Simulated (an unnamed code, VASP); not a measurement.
# Cross-check of Mg (Magnesium) between VASP and the unnamed code, part 2 of 2

Aim: how closely do two programs agree when they are given the same cell, functional and k mesh? The cell is taken from a series of runs on this material, whose earlier steps may have relaxed, scaled, displaced or heated it; both programs get it as it stands.

VASP 6.6.1 and the unnamed code.

So far: The structure; VASP: zone-centre phonons, PBEsol.

### Step 3. The unnamed code: zone-centre phonons, PBEsol

Level of this step: the unnamed code beside VASP: Kohn-Sham DFT, plane waves, PBEsol (unnamed code).

The unnamed code runs on its PAW soft_1 files.

The same cell, functional, mesh and smearing now go to the unnamed code, which takes its cutoff from its data sets.

Input file input.yaml:

```yaml
crystal:
  lattice:
    - [3.1908322506, 0.0, 0.0]
    - [-1.5954161253, 2.7633417882, 0.0]
    - [0.0, 0.0, 5.101070738]
  atoms:
    - { symbol: Mg, position: [0.3333333333, 0.6666666667, 0.25] }
    - { symbol: Mg, position: [0.6666666667, 0.3333333333, 0.75] }
kpoints:
  mp_grid: { grid: [15, 15, 8] }
hamiltonian:
  xc: pbesol
  pseudopotentials: { kind: paw, paw: { folder: soft_1 }, xc_functional: pbe }
scf:
  occupations: { method: methfessel_paxton, width: 0.2 }
output:
  eigenvalues: true
phonons:
  method: dfpt
  qmesh: [3, 3, 2]
  temperatures: { t_max: 1000, t_step: 50 }
  qpath:
    path:
      - [[0.0, 0.0, 0.0], [0.5, 0.0, 0.0], [0.33333333, 0.33333333, 0.0], [0.0, 0.0, 0.0], [0.0, 0.0, 0.5], [0.5, 0.0, 0.5], [0.33333333, 0.33333333, 0.5], [0.0, 0.0, 0.5]]
      - [[0.5, 0.0, 0.5], [0.5, 0.0, 0.0]]
      - [[0.33333333, 0.33333333, 0.5], [0.33333333, 0.33333333, 0.0]]
    npoints: 10
```

The run is started by

```bash
> dft run input.yaml --threads 4 --pin off --max-ram 10240MiB --backend cpu --events-out ev --progress --plain --runs-dir out
```

Numbers of over 12 decimals in the logs are rounded to 6 here.

Log:

```text
Engine: dft, aarch64-unknown-linux-gnu
Pseudopotentials: kind: paw
Pseudopotential: Mg, paw, valence charge 10, recommended cutoff 420 eV (normal), soft_1/Mg.paw
Functional definition: PBEsol
  exchange = pbesol_x
  correlation = pbesol_c
Crystal: 2 atoms, lattice volume = 44.978 Å³
Basis set: ecut = 420 eV, 881 PW (Γ), exchange–correlation on 48×48×72 points (8 copies of the dense FFT grid, shifted against one another)
Bands: 14, of which v1, the nominal top of the filled ones, is band 10 counted from 1 (9 counted from 0)
Symmetry: 24 space group operations
k-points: 135 of 1800
Non-local potential: Mg, projectors of the file, l = 0: 3, l = 1: 2, l = 2: 1
PAW form: soft (Blöchl's): semilocal exchange-correlation on the pseudo side does not see the compensation charge
PAW frozen core: Mg, regenerated for the run's functional, and the local potential with it (the file was generated under x = pbe(κ = 0.804, μ = 0.219515), c = pbe(β = 0.066725))
PAW one-centre angular grid: Mg, 110 points (default); XC on 64 Gauss nodes
Initial density: superposition of atomic densities (chi_scale 0.1, normalization cell)
Initial wavefunctions: pseudopotential atomic-orbital guess
Functional: x = pbesol(κ = 0.804, μ = 0.123457), c = pbesol(β = 0.046)
SCF iter   1: F=—  HF=-3824.135470 eV  |F-HF|=—  |Δ(HF+E_count)|=         —  Δρ=1.41e-2  dr2=1.17e-1  ethr=3.10e-3  ⟨swp⟩=5.0  Hψ=9398  notcnv=0
preconditioner: auto → none  [metal: Δε(μ)=0.019 eV  Ē_g=6.991 eV  σ=0.200 eV  W_gap=0.08  n_scr=8 (ndim 8)  ℏωp=11.1 eV  f_vac=0.000  D(μ)=0.93/eV (n_scr^D=2)  sad-step TF]
SCF iter   2: F=—  HF=-3824.123675 eV  |F-HF|=—  |Δ(HF+E_count)|=   1.18e-2  S|Δr|=    0.00e0  Δρ=9.85e-3  dr2=5.92e-2  ethr=5.86e-4  ⟨swp⟩=1.0  Hψ=2970  notcnv=0
SCF iter   3: F=—  HF=-3824.105195 eV  |F-HF|=—  |Δ(HF+E_count)|=   1.85e-2  S|Δr|=    0.00e0  Δρ=1.55e-3  dr2=1.40e-3  ethr=2.96e-4  ⟨swp⟩=1.2  Hψ=1917  notcnv=0
SCF iter   4: F=—  HF=-3824.104960 eV  |F-HF|=—  |Δ(HF+E_count)|=   2.35e-4  S|Δr|=    0.00e0  Δρ=1.48e-4  dr2=3.87e-6  ethr=7.01e-6  ⟨swp⟩=2.9  Hψ=3281  notcnv=0
SCF iter   5: F=—  HF=-3824.104957 eV  |F-HF|=—  |Δ(HF+E_count)|=   2.97e-6  S|Δr|=    0.00e0  Δρ=1.45e-5  dr2=2.43e-8  ethr=1.94e-8  ⟨swp⟩=2.0  Hψ=3279  notcnv=0
SCF iter   6: F=—  HF=-3824.104957 eV  |F-HF|=—  |Δ(HF+E_count)|=   3.32e-8  S|Δr|=    0.00e0  Δρ=2.62e-6  dr2=8.38e-10  ethr=1.21e-10  ⟨swp⟩=2.0  Hψ=3242  notcnv=0
SCF iter   7: F=-3824.104957 eV  HF=-3824.104957 eV  |F-HF|=5.00e-12  |Δ(HF+E_count)|=   1.75e-9  S|Δr|=    0.00e0  Δρ=1.04e-7  dr2=2.32e-12  ethr=1.00e-12  ⟨swp⟩=4.5  Hψ=9543  notcnv=0
SCF 1 converged in 7 iterations: F = -3824.104957 eV  dr2 = 2.32e-12
  greatest PAW one-centre occupation: 1.000 electrons in one spin orbital (limit 2), on the Mg atom at site 1 (counted from 0), in its partial waves of l = 0
NSCF: frozen V_eff on 135 k-points
NSCF: frozen V_eff on 320 k-points
DFPT response loops at q = (0, 0, 0) (fractional): preconditioner auto → Kerker (q_TF=auto, 2.384 Å⁻¹) (partly filled bands, converged f_vac=0.000); β = 1.00, the filter's whole step (`scf.mixing.beta` (0.50) is not read by the response loops under this deck's `scf.mixing.preconditioner`; to damp them name `kerker` or `kerker_dos`, under which they read `scf.mixing.beta`, and type it under 1.00, their step now; both keys bind the ground state too); Broyden in place of MSR1
NSCF: frozen V_eff on 640 k-points
DFPT response loops at q = (0, 0, -0.5) (fractional): mixed as the last ones told, above
NSCF: frozen V_eff on 1200 k-points
DFPT response loops at q = (0, 0.333333, 0) (fractional): mixed as the last ones told, above
NSCF: frozen V_eff on 1200 k-points
DFPT response loops at q = (0, 0.333333, -0.5) (fractional): mixed as the last ones told, above
NSCF: frozen V_eff on 1200 k-points
DFPT response loops at q = (0.333333, 0.333333, 0) (fractional): mixed as the last ones told, above
NSCF: frozen V_eff on 1200 k-points
DFPT response loops at q = (0.333333, 0.333333, -0.5) (fractional): mixed as the last ones told, above
SCF converged after 7 iterations
Stability not checked: this state was not tested for a lower state beside it, because cold or Methfessel-Paxton smearing, or corrected tetrahedra, fill the levels in a way that the test cannot read (fill_not_monotonic; see scf.lower_state_search)
Free energy (F): -3824.104957 eV
Harris-Foulkes:  -3824.104957 eV  (|F-HF|=5.00e-12)
Internal energy: -3824.103239 eV  (E = F + TS)
E sigma→0 (E₀):  -3824.104527 eV
Entropy (-TS):   -0.001718 eV (-0.859 meV/atom)
Fermi energy:    5.725744 eV
--- Per-component energies (eV) ---
  E_band       = -709.628535
  E_kinetic    = 138.595541
  E_local      = -3411.784327  (includes V_loc(G=0)·N_el)
  E_nonlocal   = 391.930651
  E_hartree    = 1161.868968
  E_xc         = -51.505316
  E_vxc        = -66.748122  (∫ρ·V_xc dr)
  E_paw        = -580.041931  (= ΣΔE_a)
  E_vpaw       = -85.359949  (= ΣTr[D̂ρ^β])
  E_aug_tail   = -0.000288  (compensation charges beyond the density's cutoff)
  E_ewald      = -1473.284262
  E_core_change = 0.117725  (= ΣΔE_core)
  E_smearing   = -0.001718  (= −TS)
  E_closure    = 0.000000  (closes the sum)
  Σ components = -3824.104957   (vs F -3824.104957, Δ=0.00e0)
--- Band table (eV; the first three rows and the last of 135) ---
  k-point 0: bands = [... 6 lower, -36.8119, -36.8119, -1.2830, 4.1010, 4.6377, 16.6092, 16.6092, 16.7311]
  k-point 1: bands = [... 6 lower, -36.8122, -36.8122, -1.1921, 3.0479, 5.8462, 16.6805, 16.6805, 16.7915]
  k-point 2: bands = [... 6 lower, -36.8128, -36.8128, -0.9201, 1.9253, 7.4349, 15.1231, 16.8859, 16.8859]
  k-point 134: bands = [... 6 lower, -36.8187, -36.8187, 5.8921, 5.8921, 6.3739, 6.3739, 7.2776, 7.2776]
--- Phonons (Γ-DFPT): 2 representative perturbations + reference (Σ response iterations 6) ---
  ASR residual: 9.341e-5 → 0.000e0 eV/Å²; symmetrization residual: 6.475e-12 eV/Å²
  ASR residual per site (eV/Å²): 9.34e-5 9.34e-5
  Γ frequencies (cm⁻¹): 0.00 0.00 0.00 131.02 131.02 256.27
--- Phonons (arbitrary-q DFPT): 6 irreducible q on the 3×3×2 mesh ---
  q = [0.0000, 0.0000, 0.0000] (star 1, of the zone-centre solve; hermiticity 3.87e-14, symmetrization 2.21e-12): 0.00 0.00 0.00 131.02 131.02 256.27
  q = [0.0000, 0.0000, -0.5000] (star 1, 2 solved perturbations in 455 linear systems a pass and spin channel, the states on 320 of 1800 k-point pairs; hermiticity 1.59e-12, symmetrization 8.07e-9): 97.94 97.94 97.94 97.94 184.90 184.90
  q = [0.0000, 0.3333, 0.0000] (star 6, 3 solved perturbations on 600 of 1800 k-point pairs; hermiticity 2.26e-7, symmetrization 2.27e-13): 104.72 116.11 175.10 193.22 216.43 228.25
  q = [0.0000, 0.3333, -0.5000] (star 6, 3 solved perturbations on 600 of 1800 k-point pairs; hermiticity 2.79e-7, symmetrization 3.48e-8): 142.21 142.21 154.73 154.73 231.45 231.45
  q = [0.3333, 0.3333, 0.0000] (star 2, 2 solved perturbations in 830 linear systems a pass and spin channel, the states on 600 of 1800 k-point pairs; hermiticity 1.17e-8, symmetrization 5.86e-9): 177.49 177.49 187.12 194.46 194.46 228.49
  q = [0.3333, 0.3333, -0.5000] (star 2, 2 solved perturbations in 830 linear systems a pass and spin channel, the states on 600 of 1800 k-point pairs; hermiticity 2.21e-7, symmetrization 1.09e-11): 137.95 137.95 208.86 208.86 236.25 236.25
  sum rule: each row above includes the acoustic sum rule's correction from the zone centre's row sums; it moved no ω² by more than (1.02 cm⁻¹)²
  mesh force constants: q→R imaginary residual 0.00e0; ASR residual 9.341e-5 → 0.000e0 eV/Å²; symmetrization residual 3.553e-15 eV/Å²
  interpolated dispersion: 93 rows × 6 modes
  density of states and harmonic sums: on the 24×24×12 q-mesh, interpolated from the force constants of a 3×3×2 supercell (no non-analytic term)
  largest difference from the sums on the solved wave vectors: F 3.58e-2 eV, S 5.01e-5 and C_V 1.43e-5 eV/K
  zero-point energy: 0.064150 eV/cell   skipped modes (ω ≤ 0): 3   left out of the sums: 7.23e-5 of the cell's modes: C_V's classical limit lies that fraction below 3 k_B per atom; for a crystal, a wire or a layer, F and S can be off by more, and a phonons.interpolated_qmesh denser along its periods is the remedy for the sampling
```

It took 74 s on 4 threads of Arm Neoverse V1, shared host; peak memory 1 GiB.

### Step 4. Side by side

Known differences besides the potentials themselves: VASP's run holds the zone centre alone; the data sets hold 20 valence electrons in the unnamed code (on its PAW soft_1 files) and 4 in VASP; the cutoff is 420 eV in the unnamed code and 600 eV in VASP; the unnamed code makes its cores anew for this functional, VASP keeps those of its PBE data sets. Total energies have different zeros and are not compared.

The two programs side by side:

```
                  quantity  unnamed  VASP  difference
optical mode 1 to 2 (cm⁻¹)   131.0  131.5     -0.35 %
     optical mode 3 (cm⁻¹)   256.3  257.2     -0.36 %
```

Modes are paired by rising frequency, not by their patterns, so a pair may set unlike modes beside each other; they are those without the splitting of longitudinal modes.

### Step 5. What came out

```yaml
r_m_s_difference_of_the_optical_zone_centre_modes_each_program_s_sorted_by_frequency_zone_centre_phonons_pbesol: 0.65 cm⁻¹
```

What this shows: The r.m.s. difference of the optical zone-centre modes, each program's sorted by frequency is 0.65 cm⁻¹ (zone-centre phonons, PBEsol). The data sets hold unlike numbers of valence electrons (20 in the unnamed code and 4 in VASP), so part of the differences may come from the potentials. Such differences can come from data sets, numerical settings and the points named under the comparisons, not from the functional's error against experiment.

[Lines on the potential files, build, host, timing and source positions are cut from VASP's logs without a mark.]

[Logs are printed without paths, hosts, clocks, repeated set-up lines and the standing remarks that a program may print on its own settings, such as how far it seeks lower states.]

[Hosts, paths, dates, database ids (printed as entryN), source tags and the programs' standing remarks are cut or masked in the printed files.]

[VASP runs that did not converge can be left out without a line of their own.]
